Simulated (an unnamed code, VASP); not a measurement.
# Cross-check of Ta between VASP and the unnamed code, part 2 of 2

Wanted: the spread between two codes on one cell, functional and k mesh. The cell is taken from a series of runs on this material, whose earlier steps may have relaxed, scaled, displaced or heated it; both programs get it as it stands.

VASP 6.6.1 and the unnamed code.

So far: Set-up; VASP: elastic constants, LDA.

## Step 3: unnamed code: elastic constants, LDA

Level of this step: the unnamed code beside VASP: Kohn-Sham DFT, plane waves, LDA (unnamed code).

The unnamed code runs on its default PAW (the set named soft_2) files.

The same cell, functional (in two slightly different forms), mesh and smearing now go to the unnamed code, which takes its cutoff from its data sets.

input.yaml reads:

```yaml
crystal:
  lattice:
    - [-1.6681597431, 1.6681597431, 1.6681597431]
    - [1.6681597431, -1.6681597431, 1.6681597431]
    - [1.6681597431, 1.6681597431, -1.6681597431]
  atoms:
    - { symbol: Ta, position: [0.0, 0.0, 0.0] }
kpoints:
  mp_grid: { grid: [28, 28, 28] }
hamiltonian:
  xc: lda
scf:
  occupations: { method: fermi_dirac, width: 1.0 }
output:
  forces: true
  stress: true
  eigenvalues: true
elastic:
  mode: relaxed_ion
  stencil: two_point
  amplitude: 0.01
```

Started as:

```
$ dft run input.yaml --threads 4 --pin off --max-ram 16384MiB --backend cpu --events-out ev --progress --plain --runs-dir out
```

Numbers of over 12 decimals in the logs are rounded to 6 here.

The log of the run:

```text
band count auto-derived: 16 (N_el = 13.0; filled up to band 7; 11 by the electrons, moments and atoms)
Engine: dft, aarch64-unknown-linux-gnu
Pseudopotentials: kind: paw
Pseudopotential: Ta, paw, valence charge 13, recommended cutoff 420 eV (normal), Ta.paw
Functional definition: SPW92
  exchange = slater_x
  correlation = pw_c
Crystal: 1 atoms, lattice volume = 18.568 Å³
Basis set: ecut = 420 eV, 369 PW (Γ)
Bands: 16, of which v1, the nominal top of the filled ones, is band 7 counted from 1 (6 counted from 0)
Symmetry: 48 space group operations
Space group: Im-3m (ITA 229), of the structure as read, at distance tolerance 2.6e-5 Å
k-points: 624 of 21952
Non-local potential: Ta, projectors of the file, l = 0: 3, l = 1: 2, l = 2: 2, l = 3: 1
PAW form: soft (Blöchl's): semilocal exchange-correlation on the pseudo side does not see the compensation charge
PAW frozen core: Ta, regenerated for the run's functional, and the local potential with it (the file was generated under x = pbe(κ = 0.804, μ = 0.219515), c = pbe(β = 0.066725))
PAW one-centre angular grid: Ta, 590 points (default); XC on 64 Gauss nodes
Initial density: superposition of atomic densities (neutral atoms: chi_scale 0, normalization atom), corrected by the library's trained network
Initial wavefunctions: pseudopotential atomic-orbital guess
Functional: x = slater, c = lda
SCF iter   1: F=—  HF=-9684.225038 eV  |F-HF|=—  |Δ(HF+E_count)|=         —  Δρ=1.09e-2  dr2=2.44e-2  ethr=1.77e-3  ⟨swp⟩=5.2  Hψ=45875  notcnv=0
preconditioner: auto → none  [metal: Δε(μ)=0.009 eV  Ē_g=15.640 eV  σ=1.000 eV  W_gap=0.00  n_scr=0 (ndim 8)  ℏωp=19.3 eV  f_vac=0.000  D(μ)=0.96/eV (n_scr^D=12)]
SCF iter   2: F=—  HF=-9684.215821 eV  |F-HF|=—  |Δ(HF+E_count)|=   9.22e-3  Δρ=3.07e-3  dr2=9.88e-4  ethr=1.88e-4  ⟨swp⟩=1.0  Hψ=14976  notcnv=0
SCF iter   3: F=—  HF=-9684.215612 eV  |F-HF|=—  |Δ(HF+E_count)|=   2.09e-4  Δρ=1.00e-3  dr2=8.29e-5  ethr=7.60e-6  ⟨swp⟩=1.0  Hψ=9984  notcnv=0
SCF iter   4: F=—  HF=-9684.215604 eV  |F-HF|=—  |Δ(HF+E_count)|=   7.53e-6  Δρ=7.44e-5  dr2=5.40e-7  ethr=6.38e-7  ⟨swp⟩=1.0  Hψ=9984  notcnv=0
SCF iter   5: F=—  HF=-9684.215606 eV  |F-HF|=—  |Δ(HF+E_count)|=   1.35e-6  Δρ=1.10e-5  dr2=2.09e-8  ethr=4.16e-9  ⟨swp⟩=2.7  Hψ=16306  notcnv=0
SCF iter   6: F=—  HF=-9684.215606 eV  |F-HF|=—  |Δ(HF+E_count)|=   1.10e-8  Δρ=1.77e-6  dr2=6.50e-10  ethr=1.61e-10  ⟨swp⟩=2.7  Hψ=15311  notcnv=0
SCF iter   7: F=—  HF=-9684.215606 eV  |F-HF|=—  |Δ(HF+E_count)|=  3.22e-10  Δρ=9.87e-8  dr2=8.78e-13  ethr=5.00e-12  ⟨swp⟩=2.8  Hψ=14197  notcnv=0
SCF iter   8: F=-9684.215606 eV  HF=-9684.215606 eV  |F-HF|=9.09e-12  |Δ(HF+E_count)|=  3.64e-12  Δρ=4.04e-9  dr2=1.50e-15  ethr=1.00e-12  ⟨swp⟩=4.0  Hψ=28824  notcnv=0
SCF 1 converged in 8 iterations: F = -9684.215606 eV  dr2 = 1.50e-15
  greatest PAW one-centre occupation: 1.000 electrons in one spin orbital (limit 2), on the Ta atom at site 0 (counted from 0), in its partial waves of l = 0
Crystal: 1 atoms, lattice volume = 18.383 Å³
Symmetry: 16 space group operations
k-points: 1639 of 21952
Initial density: handed on by an earlier stage of this run
Initial wavefunctions: those handed on with the density
iter 1 solved again at ethr=3.02e-7 eV; its pass at ethr=3.10e-3 eV (dr2=3.92e-5 eV) is discarded
SCF iter   1: F=—  HF=-9684.214356 eV  |F-HF|=—  |Δ(HF+E_count)|=         —  Δρ=6.97e-4  dr2=4.25e-5  ethr=3.02e-7  ⟨swp⟩=2.6  Hψ=154250  notcnv=0
preconditioner: auto → none  [metal: Δε(μ)=0.003 eV  Ē_g=15.778 eV  σ=1.000 eV  W_gap=0.00  n_scr=0 (ndim 8)  ℏωp=19.4 eV  f_vac=0.000  D(μ)=0.94/eV (n_scr^D=12)]
[...]
SCF 2 converged in 7 iterations: F = -9684.214355 eV  dr2 = 2.15e-15
Crystal: 1 atoms, lattice volume = 18.754 Å³
[...]
preconditioner: auto → none  [metal: Δε(μ)=0.001 eV  Ē_g=15.533 eV  σ=1.000 eV  W_gap=0.00  n_scr=0 (ndim 8)  ℏωp=19.2 eV  f_vac=0.000  D(μ)=0.96/eV (n_scr^D=12)]
[...]
SCF 3 converged in 6 iterations: F = -9684.214422 eV  dr2 = 5.40e-15
Symmetry: 8 space group operations
k-points: 3060 of 21952
[...]
eigensolver tolerance schedule calibrated: the retry pair's looser diagonalisation under-reported the residual by θ = 0.42 (0.11/decade); ethr = c·dr2/N_el runs at the constant in force after the calibration composes with the one it found (an armed cap, an earlier calibration), c = 7.7e-2
preconditioner: auto → none  [metal: Δε(μ)=0.000 eV  Ē_g=15.657 eV  σ=1.000 eV  W_gap=0.00  n_scr=0 (ndim 8)  ℏωp=19.3 eV  f_vac=0.000  D(μ)=0.95/eV (n_scr^D=12)]
[...]
SCF iter   4: F=—  HF=-9684.215082 eV  |F-HF|=—  |Δ(HF+E_count)|=   1.88e-7  Δρ=1.83e-6  dr2=3.41e-10  ethr=1.53e-9  ⟨swp⟩=1.0  Hψ=49139  notcnv=0
SCF iter   5: F=—  HF=-9684.215082 eV  |F-HF|=—  |Δ(HF+E_count)|=  1.09e-11  Δρ=3.66e-7  dr2=9.01e-12  ethr=2.02e-12  ⟨swp⟩=2.1  Hψ=79065  notcnv=0
SCF iter   6: F=—  HF=-9684.215082 eV  |F-HF|=—  |Δ(HF+E_count)|=  1.82e-12  Δρ=6.97e-8  dr2=4.94e-13  ethr=5.35e-14 (applied; sched 1.00e-12)  ⟨swp⟩=2.7  Hψ=73184  notcnv=0
SCF iter   7: F=-9684.215082 eV  HF=-9684.215082 eV  |F-HF|=5.46e-12  |Δ(HF+E_count)|=  3.64e-12  Δρ=1.05e-8  dr2=2.09e-14  ethr=1.00e-12  ⟨swp⟩=4.0  Hψ=130699  notcnv=0
SCF 4 converged in 7 iterations: F = -9684.215082 eV  dr2 = 2.09e-14
iter 1 solved again at ethr=3.99e-10 eV; its pass at ethr=3.10e-3 eV (dr2=5.19e-8 eV) is discarded
SCF iter   1: F=—  HF=-9684.215082 eV  |F-HF|=—  |Δ(HF+E_count)|=         —  Δρ=2.00e-5  dr2=5.06e-8  ethr=3.99e-10  ⟨swp⟩=2.2  Hψ=270702  notcnv=0
preconditioner: auto → none  [metal: Δε(μ)=0.002 eV  Ē_g=15.656 eV  σ=1.000 eV  W_gap=0.00  n_scr=0 (ndim 8)  ℏωp=19.3 eV  f_vac=0.000  D(μ)=0.95/eV (n_scr^D=12)]
SCF iter   2: F=—  HF=-9684.215082 eV  |F-HF|=—  |Δ(HF+E_count)|=   7.79e-9  Δρ=8.95e-6  dr2=7.36e-9  ethr=3.89e-10  ⟨swp⟩=1.0  Hψ=48960  notcnv=0
SCF iter   3: F=—  HF=-9684.215082 eV  |F-HF|=—  |Δ(HF+E_count)|=  1.76e-10  Δρ=1.27e-6  dr2=1.04e-10  ethr=5.66e-11  ⟨swp⟩=1.0  Hψ=48960  notcnv=0
SCF iter   4: F=—  HF=-9684.215082 eV  |F-HF|=—  |Δ(HF+E_count)|=  3.64e-11  Δρ=1.62e-7  dr2=3.32e-12  ethr=8.04e-13 (applied; sched 1.00e-12)  ⟨swp⟩=2.5  Hψ=60727  notcnv=0
SCF iter   5: F=-9684.215082 eV  HF=-9684.215082 eV  |F-HF|=1.82e-12  |Δ(HF+E_count)|=  3.64e-12  Δρ=2.73e-8  dr2=4.47e-14  ethr=1.00e-12  ⟨swp⟩=2.9  Hψ=176500  notcnv=0
SCF 5 converged in 5 iterations: F = -9684.215082 eV  dr2 = 4.47e-14
SCF converged after 8 iterations
Free energy (F): -9684.215606 eV
Harris-Foulkes:  -9684.215606 eV  (|F-HF|=9.09e-12)
Internal energy: -9681.098785 eV  (E = F + TS)
E sigma→0 (E₀):  -9682.657196 eV
Entropy (-TS):   -3.116820 eV (-3116.820 meV/atom)
Fermi energy:    18.161691 eV
--- Per-component energies (eV) ---
  E_band       = -113.248442
  E_kinetic    = 367.630125
  E_local      = -573.919808  (includes V_loc(G=0)·N_el)
  E_nonlocal   = 20.523120
  E_hartree    = 197.022784
  E_xc         = -216.488974
  E_vxc        = -203.618069  (∫ρ·V_xc dr)
  E_paw        = -8148.881010  (= ΣΔE_a)
  E_vpaw       = -117.909520  (= ΣTr[D̂ρ^β])
  E_aug_tail   = 0.000141  (compensation charges beyond the density's cutoff)
  E_ewald      = -1327.244066
  E_core_change = 0.258903  (= ΣΔE_core)
  E_smearing   = -3.116820  (= −TS)
  E_closure    = 0.000000  (closes the sum)
  Σ components = -9684.215606   (vs F -9684.215606, Δ=0.00e0)
--- Forces (eV/Å), atoms counted from 1 ---
  atom   1  Ta     0.00000000     0.00000000    -0.00000000
  max |Σ_I F_I| component: 7.40e-32 eV/Å
--- Stress (GPa, compression-positive) ---
       -0.002075       0.000000      -0.000000
        0.000000      -0.002075      -0.000000
        0.000000       0.000000      -0.002075
  P = ⅓ Tr σ = -0.0021 GPa (-0.021 kbar)
--- Band table (eV; the first three rows and the last of 624) ---
  k-point 0: bands = [... 3 lower, -15.2937, 9.9111, 18.4151, 18.4151, 18.4151, 21.5610, 21.5610, 32.2422, ... 5 higher]
  k-point 1: bands = [... 3 lower, -15.2937, 9.9665, 18.3790, 18.4060, 18.4692, 21.4997, 21.5611, 32.2925, ... 5 higher]
  k-point 2: bands = [... 3 lower, -15.2939, 10.1306, 18.2745, 18.3734, 18.6308, 21.3403, 21.5627, 32.4346, ... 5 higher]
  k-point 623: bands = [... 3 lower, -16.0513, 14.0575, 14.0575, 24.3119, 24.3119, 24.3119, 26.0833, 26.0833, ... 5 higher]
--- Elastic constants: 2 strain directions × 2 members + reference (group order 48) ---
  dense FFT box of the reference and of every strained cell: 20×20×20
  strains applied: 11, 23; error gains: componentwise 1.00 (the most a stress slope's error grows in a printed constant), spectral 1.73 (1 for all six strains in a standard setting)
  C = ∂σ_k/∂η_j (tension-positive GPa; Voigt order 11 22 33 23 13 12):
       210.183    137.962    137.962     -0.000      0.000      0.000
       137.962    210.183    137.962     -0.000      0.000      0.000
       137.962    137.962    210.183     -0.000      0.000      0.000
         0.000      0.000     -0.000     90.404     -0.000      0.000
         0.000      0.000      0.000      0.000     90.404      0.000
        -0.000      0.000     -0.000     -0.000      0.000     90.404
  reference stress σ⁰ (GPa):      0.002      0.002      0.002     -0.000     -0.000     -0.000
  C* (energy form; C + prestress term) asymmetry max|C*_kj − C*_jk| = 7.412e-16 GPa — a small one proves nothing (zero by symmetry where the batch's group is 432, −43m or m−3m); a large one is finite-difference/SCF noise where every solve meets its electron count
  moduli (Voigt/Reuss/Hill, GPa): K = 162.04/162.04/162.04   G = 68.69/56.45/62.57   E = 166.30   ν = 0.329
  mechanically stable: yes (min eigenvalue of sym C = 72.22 GPa)
  strain η (Voigt 11):  stress-route row diagonal C_11 = 210.18 GPa, energy-path curvature d²(F+E_count+ΔE)/dδ²/Ω₀ = 210.11 GPa
         δ    σ_11 (GPa)             F (eV)   n_scf  n_hpsi   n_pw
    -1.000e-2      -2.1929       -9684.2143545       7  402587    371   relax 0 steps, max|allowed force component| 0.00e0 eV/Å
     1.000e-2       2.0107       -9684.2144217       6  358542    382   relax 0 steps, max|allowed force component| 0.00e0 eV/Å
  strain η (Voigt 23):  stress-route row diagonal C_44 = 90.40 GPa, energy-path curvature d²(F+E_count+ΔE)/dδ²/Ω₀ = 90.40 GPa
         δ    σ_23 (GPa)             F (eV)   n_scf  n_hpsi   n_pw
    -1.000e-2      -0.9040       -9684.2150817       7  753066    376   relax 0 steps, max|allowed force component| 0.00e0 eV/Å
     1.000e-2       0.9040       -9684.2150817       5  642633    376   relax 0 steps, max|allowed force component| 0.00e0 eV/Å
```

Wall time 28 s (4 threads of Arm Neoverse V2, shared host); peak memory 1.1 GiB.

## Step 4: Side by side

Known differences besides the potentials themselves: the two LDA forms differ slightly; the data sets hold 13 valence electrons in the unnamed code (on its default PAW (the set named soft_2) files) and 11 in VASP; the cutoff is 420 eV in the unnamed code and 500 eV in VASP; VASP's log shows a relativistic correction to its local exchange, the unnamed code's none; VASP takes each elastic constant from one size of strain, the unnamed code from those that its log lists. Total energies have different zeros and are not compared.

Both answers:

| quantity | unnamed code | VASP | difference |
| --- | --- | --- | --- |
| C11 (GPa) | 210.2 | 212.7 | -1.17 % |
| C22 (GPa) | 210.2 | 212.7 | -1.17 % |
| C33 (GPa) | 210.2 | 212.7 | -1.17 % |
| C12 (GPa) | 138.0 | 139.7 | -1.22 % |
| C13 (GPa) | 138.0 | 139.7 | -1.22 % |
| C23 (GPa) | 138.0 | 139.7 | -1.22 % |
| C44 (GPa) | 90.4 | 90.9 | -0.51 % |
| C55 (GPa) | 90.4 | 90.9 | -0.51 % |
| C66 (GPa) | 90.4 | 90.9 | -0.51 % |

## Step 5: Outcome

```yaml
difference_in_c12_elastic_constants_lda: -1.2 %
```

What this shows: The difference in C12 is -1.2 % (elastic constants, LDA), within the 5 % picked in this series as the mark of a large difference. The data sets hold unlike numbers of valence electrons (13 in the unnamed code and 11 in VASP), so part of the differences may come from the potentials. How closely two codes agree says nothing of how well the functional describes the real material.

[Lines on the potential files, build, host, timing and source positions are cut from VASP's logs without a mark.]

[Logs are printed without paths, hosts, clocks, repeated set-up lines and the standing remarks that a program may print on its own settings, such as how far it seeks lower states.]

[Hosts, paths, dates, database ids (printed as entryN), source tags and the programs' standing remarks are cut or masked in the printed files.]

[VASP runs that did not converge can be left out without a line of their own.]
